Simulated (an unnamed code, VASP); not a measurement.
# AlRu: VASP beside the unnamed code

One calculation is typed for both programs; each brings its own data sets. How far apart do they land? The cell is taken from a series of runs on this material, whose earlier steps may have relaxed, scaled, displaced or heated it; both programs get it as it stands.

Calculated with the unnamed code; plane waves, with VASP 6.6.1 beside it; LDA.

## Step 1: Starting point

It takes space group P4/mmm (No. 123, tetragonal). Conventional cell: a = 2.924 Å, b = 2.924 Å, c = 2.983 Å, α = 90.00°, β = 90.00°, γ = 90.00°. Nearest to Al lie 8 Ru at 2.55 Å. Ru has 8 Al at 2.55 Å nearest. Farther neighbours are not listed.

As a file:

```xyz
2
Lattice="2.9241 0.0000 0.0000 0.0000 2.9241 0.0000 0.0000 0.0000 2.9829" Properties=species:S:1:pos:R:3 pbc="T T T"
Al    0.0000    0.0000    0.0000
Ru    1.4621    1.4621    1.4915
```

## Step 2: VASP: zone-centre phonons, LDA

Second derivatives magnify differences that forces hide, and they need a tight electronic threshold.

Lines of VASP's logs that name or quote its potential files are left out.

The input, INCAR:

```
SYSTEM = AlRu
PREC = Accurate
ENCUT = 500
EDIFF = 1E-08
NELM = 120
ISMEAR = 1
SIGMA = 0.2
LREAL = .FALSE.
ALGO = Normal
GGA = PW92
NBANDS = 14
LASPH = .TRUE.
LORBIT = 11
LWAVE = .FALSE.
LCHARG = .FALSE.
ISIF = 2
IBRION = 8
GGA_COMPAT = .FALSE.
KPAR = 2
```

The input, POSCAR:

```
AlRu
1.0
    2.9241019783      0.0000000000      0.0000000000
    0.0000000000      2.9241019783      0.0000000000
    0.0000000000      0.0000000000      2.9829340579
Al Ru
1 1
Direct
    0.0000000000      0.0000000000      0.0000000000
    0.5000000000      0.5000000000      0.5000000000
```

The input, KPOINTS:

```
Automatic mesh
0
Gamma
16 16 16
0 0 0
```

Potentials, in the order of the species: Al and Ru_pv (LDA family, release 64).

Started as:

```
$ mpirun -np 2 vasp_std
```

Numbers of over 12 decimals in the logs are rounded to 6 here.

Output:

```text
[banner, memory and clock lines left out]
running    2 mpi-ranks, on    1 nodes
 distrk:  each k-point on    1 cores,    2 groups
 distr:  one band on    1 cores,    1 groups

 POSCAR found type information on POSCAR AlRu
 POSCAR found :  2 types and       2 ions
|                                                                             |
|               ----> ADVICE to this user running VASP <----                  |
|                                                                             |
|     You enforced a specific xc type in the INCAR file but a different       |
|     [... a line on the potential file left out ...]
|     I HOPE YOU KNOW WHAT YOU ARE DOING!                                     |
|                                                                             |

 LDA part: xc-table for (Slater(with rela. corr.)+PW92), standard interpolation
 POSCAR, INCAR and KPOINTS ok, starting setup
 FFT: planning ... GRIDC
 FFT: planning ... GRID_SOFT
 FFT: planning ... GRID
 WAVECAR not read
 entering main loop
       N       E                     dE             d eps       ncg     rms          rms(c)
DAV:   1     0.110871999969E+03    0.11087E+03   -0.92827E+03 11826   0.110E+03
DAV:   2    -0.149881135028E+02   -0.12586E+03   -0.12027E+03 12498   0.316E+02
DAV:   3    -0.168437089299E+02   -0.18556E+01   -0.18470E+01 13890   0.406E+01
DAV:   4    -0.168577423997E+02   -0.14033E-01   -0.14029E-01 14336   0.357E+00
DAV:   5    -0.168579821294E+02   -0.23973E-03   -0.23968E-03 14420   0.389E-01    0.136E+01
DAV:   6    -0.162539809271E+02    0.60400E+00   -0.25000E+00 12006   0.183E+01    0.252E+00
DAV:   7    -0.161859134790E+02    0.68067E-01   -0.19593E-01 12072   0.524E+00    0.237E+00
DAV:   8    -0.161659701572E+02    0.19943E-01   -0.20967E-02 14214   0.111E+00    0.206E-01
DAV:   9    -0.161658299030E+02    0.14025E-03   -0.73620E-04 14284   0.154E-01    0.133E-01
DAV:  10    -0.161658134160E+02    0.16487E-04   -0.37061E-05 13848   0.728E-02    0.156E-02
DAV:  11    -0.161658123387E+02    0.10773E-05   -0.44579E-06 14526   0.259E-02    0.675E-03
DAV:  12    -0.161658122642E+02    0.74492E-07   -0.10097E-07 14158   0.318E-03    0.376E-04
DAV:  13    -0.161658122632E+02    0.10398E-08   -0.29362E-09 10832   0.520E-04
   1 F= -.16165812E+02 E0= -.16165357E+02  d E =-.136476E-02
 Linear response reoptimize wavefunctions to high precision
DAV:   1    -0.161658122632E+02   -0.30468E-10   -0.27834E-10 11174   0.163E-04
 Linear response DOF=           4
 Linear response progress:
  Degree of freedom:   1/  4
       N       E                     dE             d eps       ncg     rms          rms(c)
RMM:   1    -0.660408546113E-02   -0.66041E-02    0.36394E-03 37319   0.114E+00
RMM:   2    -0.608417460493E-02    0.51991E-03   -0.39604E-04 30398   0.148E-01    0.625E-02
RMM:   3    -0.602163446996E-02    0.62540E-04   -0.17211E-04 30008   0.811E-02    0.296E-02
RMM:   4    -0.608678554726E-02   -0.65151E-04   -0.89367E-05 31992   0.547E-02    0.706E-03
RMM:   5    -0.609006780195E-02   -0.32823E-05   -0.25124E-06 30742   0.150E-02    0.186E-03
RMM:   6    -0.609350079100E-02   -0.34330E-05   -0.23352E-07 35156   0.405E-03    0.717E-04
RMM:   7    -0.609203520045E-02    0.14656E-05   -0.23845E-08 32849   0.118E-03    0.101E-04
RMM:   8    -0.609217355924E-02   -0.13836E-06   -0.24688E-09 34494   0.305E-04    0.730E-05
RMM:   9    -0.609225037768E-02   -0.76818E-07   -0.22285E-10 36837   0.853E-05    0.177E-05
RMM:  10    -0.609225182026E-02   -0.14426E-08   -0.49406E-10 35978   0.302E-05    0.314E-06
 first order change of Fermi-energy   0.13077E-03
 force on displaced ion       1 direction 1 :  -8.649   0.000   0.000
 Linear response progress:
  Degree of freedom:   2/  4
       N       E                     dE             d eps       ncg     rms          rms(c)
RMM:   1    -0.682969129929E-02   -0.68297E-02    0.73647E-03 20625   0.120E+00
RMM:   2    -0.646875210043E-02    0.36094E-03   -0.44531E-04 16953   0.156E-01    0.661E-02
RMM:   3    -0.638747886600E-02    0.81273E-04   -0.21944E-04 16646   0.889E-02    0.304E-02
RMM:   4    -0.645473691204E-02   -0.67258E-04   -0.10433E-04 17729   0.580E-02    0.744E-03
RMM:   5    -0.645744939771E-02   -0.27125E-05   -0.31274E-06 16994   0.163E-02    0.206E-03
RMM:   6    -0.646179034077E-02   -0.43409E-05   -0.33498E-07 19283   0.458E-03    0.778E-04
RMM:   8    -0.646010750878E-02   -0.10679E-06   -0.52217E-09 18994   0.337E-04    0.836E-05
RMM:   9    -0.646018978211E-02   -0.82273E-07   -0.15224E-09 20328   0.894E-05    0.148E-05
RMM:  10    -0.646019828807E-02   -0.85060E-08   -0.88221E-10 19680   0.363E-05    0.391E-06
 first order change of Fermi-energy  -0.17391E-03
 force on displaced ion       1 direction 3 :  -0.000   0.000  -8.920
 Linear response progress:
  Degree of freedom:   3/  4
       N       E                     dE             d eps       ncg     rms          rms(c)
RMM:   1    -0.529792783464E+00   -0.52979E+00    0.41514E+00 21412   0.641E+01
RMM:   2    -0.639022458559E+00   -0.10923E+00   -0.11845E-01 30280   0.305E+00    0.156E-01
RMM:   3    -0.639199541772E+00   -0.17708E-03   -0.21251E-03 35067   0.359E-01    0.881E-02
RMM:   4    -0.638735645796E+00    0.46390E-03   -0.21418E-04 35365   0.136E-01    0.206E-02
RMM:   5    -0.638663723593E+00    0.71922E-04   -0.16276E-05 37530   0.340E-02    0.965E-03
RMM:   6    -0.638613866813E+00    0.49857E-04   -0.15994E-06 38287   0.996E-03    0.803E-04
RMM:   7    -0.638615491233E+00   -0.16244E-05   -0.28409E-07 39405   0.227E-03    0.343E-04
RMM:   8    -0.638617402708E+00   -0.19115E-05   -0.31793E-07 39900   0.808E-04    0.119E-04
RMM:   9    -0.638618166913E+00   -0.76421E-06   -0.16922E-07 40974   0.380E-04    0.650E-05
RMM:  10    -0.638619330330E+00   -0.11634E-05   -0.69194E-08 40700   0.247E-04    0.659E-06
RMM:  11    -0.638619273240E+00    0.57089E-07   -0.24507E-08 45449   0.139E-04    0.378E-06
RMM:  12    -0.638619182272E+00    0.90968E-07   -0.14621E-08 43965   0.102E-04    0.169E-06
RMM:  13    -0.638619171001E+00    0.11271E-07   -0.14416E-08 44116   0.820E-05    0.880E-07
RMM:  14    -0.638619173123E+00   -0.21223E-08   -0.11478E-08 44020   0.704E-05    0.794E-07
 first order change of Fermi-energy   0.79304E-03
 force on displaced ion       2 direction 1 :  -8.661   0.000   0.000
 Linear response progress:
  Degree of freedom:   4/  4
       N       E                     dE             d eps       ncg     rms          rms(c)
RMM:   1    -0.533760638853E+00   -0.53376E+00    0.42162E+00 11967   0.641E+01
RMM:   2    -0.643205087978E+00   -0.10944E+00   -0.11907E-01 16833   0.305E+00    0.162E-01
RMM:   3    -0.643438660167E+00   -0.23357E-03   -0.20879E-03 19382   0.355E-01    0.910E-02
RMM:   4    -0.643041787995E+00    0.39687E-03   -0.21895E-04 19424   0.137E-01    0.205E-02
RMM:   5    -0.642963537639E+00    0.78250E-04   -0.17046E-05 20760   0.344E-02    0.104E-02
RMM:   6    -0.642900883767E+00    0.62654E-04   -0.17071E-06 20878   0.102E-02    0.688E-04
RMM:   7    -0.642902784101E+00   -0.19003E-05   -0.21109E-07 22027   0.232E-03    0.352E-04
RMM:   8    -0.642906021999E+00   -0.32379E-05   -0.14876E-07 22185   0.794E-04    0.135E-04
RMM:   9    -0.642907075263E+00   -0.10533E-05   -0.13244E-07 22270   0.415E-04    0.596E-05
RMM:  10    -0.642908133564E+00   -0.10583E-05   -0.58514E-08 22893   0.258E-04    0.719E-06
RMM:  11    -0.642908096438E+00    0.37126E-07   -0.49498E-08 24704   0.141E-04    0.378E-06
RMM:  12    -0.642908038932E+00    0.57506E-07   -0.19558E-08 24458   0.102E-04    0.118E-06
RMM:  13    -0.642908001739E+00    0.37193E-07   -0.16361E-08 24579   0.805E-05    0.806E-07
RMM:  14    -0.642908006581E+00   -0.48420E-08   -0.90901E-09 23867   0.686E-05    0.603E-07
 first order change of Fermi-energy   0.20883E-02
 force on displaced ion       2 direction 3 :  -0.000   0.000  -8.919
 Linear response finished
```

From OUTCAR (step 2):

```text
ion  position               nearest neighbor table
   1  0.000  0.000  0.000-   2 2.55   2 2.55   2 2.55   2 2.55   2 2.55   2 2.55   2 2.55   2 2.55

  LATTYP: Found a simple tetragonal cell.
 ALAT       =     2.9241019783
 C/A-ratio  =     1.0201197086

 Subroutine GETGRP returns: Found 16 space group operations
 (whereof 16 operations were pure point group operations)

The static configuration has the point symmetry D_4h.

 Found    405 irreducible k-points:

   k-points           NKPTS =    405   k-points in BZ     NKDIM =    405   number of bands    NBANDS=     14

   dimension x,y,z NGX =    24 NGY =   24 NGZ =   24
   dimension x,y,z NGXF=    48 NGYF=   48 NGZF=   48

   ENCUT  =  500.0 eV  36.75 Ry    6.06 a.u.   5.33  5.33  5.44*2*pi/ulx,y,z

   NELECT =      17.0000    total number of electrons

 k-points in reciprocal lattice and weights: Automatic mesh
   0.00000000  0.00000000  0.00000000       0.000
   0.06250000  0.00000000  0.00000000       0.001
   0.12500000  0.00000000  0.00000000       0.001
   0.18750000  0.00000000  0.00000000       0.001
   0.25000000  0.00000000  0.00000000       0.001
   0.31250000  0.00000000  0.00000000       0.001
   0.37500000  0.00000000  0.00000000       0.001
   0.43750000  0.00000000  0.00000000       0.001
   0.50000000  0.00000000  0.00000000       0.000
[...]
0.50000000  0.43750000  0.50000000       0.001
   0.50000000  0.50000000  0.50000000       0.000

 average (electrostatic) potential at core
       1 -66.0567       2 -67.7479

  Total        0.6660801      0.6660801      0.0715038      0.0000000     -0.0000000      0.0000000
  in kB       41.8416088     41.8416088      4.4917021      0.0000000     -0.0000000      0.0000000
  external PRESSURE =      29.3916399 kB  Pullay stress =       0.0000000 kB

  energy-cutoff  :      500.00
  volume of cell :       25.51
      direct lattice vectors                 reciprocal lattice vectors
     2.924101978  0.000000000  0.000000000     0.341985337  0.000000000  0.000000000
     0.000000000  2.924101978  0.000000000     0.000000000  0.341985337  0.000000000
     0.000000000  0.000000000  2.982934058     0.000000000  0.000000000  0.335240398

 POSITION                                       TOTAL-FORCE (eV/Angst)
 -----------------------------------------------------------------------------------
      0.00000      0.00000      0.00000         0.000000      0.000000      0.000000
      1.46205      1.46205      1.49147         0.000000      0.000000      0.000000
 -----------------------------------------------------------------------------------
    total drift:                                0.000000     -0.000000     -0.000000

 Eigenvectors and eigenvalues of the dynamical matrix
 ----------------------------------------------------

   1 f  =   10.117421 THz    63.569634 2PiTHz  337.480854 cm-1    41.842274 meV
             X         Y         Z           dx          dy          dz
      0.000000  0.000000  0.000000     0.000000   -0.000000   -0.888430
      1.462051  1.462051  1.491467    -0.000000    0.000000    0.459012

   2 f  =    9.964502 THz    62.608812 2PiTHz  332.380007 cm-1    41.209850 meV
             X         Y         Z           dx          dy          dz
      0.000000  0.000000  0.000000    -0.000000   -0.888299    0.000000
      1.462051  1.462051  1.491467     0.000000    0.459267   -0.000000

   3 f  =    9.964502 THz    62.608812 2PiTHz  332.380007 cm-1    41.209850 meV
             X         Y         Z           dx          dy          dz
      0.000000  0.000000  0.000000     0.888299   -0.000000    0.000000
      1.462051  1.462051  1.491467    -0.459267    0.000000   -0.000000

   4 f/i=    0.000161 THz     0.001010 2PiTHz    0.005360 cm-1     0.000665 meV
             X         Y         Z           dx          dy          dz
      0.000000  0.000000  0.000000     0.000000   -0.000000    0.459012
      1.462051  1.462051  1.491467     0.000000   -0.000000    0.888430

   5 f/i=    0.002695 THz     0.016933 2PiTHz    0.089897 cm-1     0.011146 meV
             X         Y         Z           dx          dy          dz
      0.000000  0.000000  0.000000    -0.134005    0.439282    0.000000
      1.462051  1.462051  1.491467    -0.259189    0.849644    0.000000

   6 f/i=    0.002695 THz     0.016933 2PiTHz    0.089897 cm-1     0.011146 meV
             X         Y         Z           dx          dy          dz
      0.000000  0.000000  0.000000    -0.439282   -0.134005   -0.000000
      1.462051  1.462051  1.491467    -0.849644   -0.259189   -0.000000

 ELASTIC MODULI CONTR FROM IONIC RELAXATION (kBar)
 Direction    XX          YY          ZZ          XY          YZ          ZX
 --------------------------------------------------------------------------------
 XX           0.0000      0.0000      0.0000      0.0000      0.0000      0.0000
 YY           0.0000      0.0000      0.0000      0.0000      0.0000      0.0000
 ZZ           0.0000      0.0000      0.0000      0.0000      0.0000      0.0000
 XY           0.0000      0.0000      0.0000      0.0000      0.0000      0.0000
 YZ           0.0000      0.0000      0.0000      0.0000      0.0000      0.0000
 ZX           0.0000      0.0000      0.0000      0.0000      0.0000      0.0000
 --------------------------------------------------------------------------------
```

(Continued in part 2 of 2.)

[Lines on the potential files, build, host, timing and source positions are cut from VASP's logs without a mark.]

[Logs are printed without paths, hosts, clocks, repeated set-up lines and the standing remarks that a program may print on its own settings, such as how far it seeks lower states.]

[Hosts, paths, dates, database ids (printed as entryN), source tags and the programs' standing remarks are cut or masked in the printed files.]

[VASP runs that did not converge can be left out without a line of their own.]
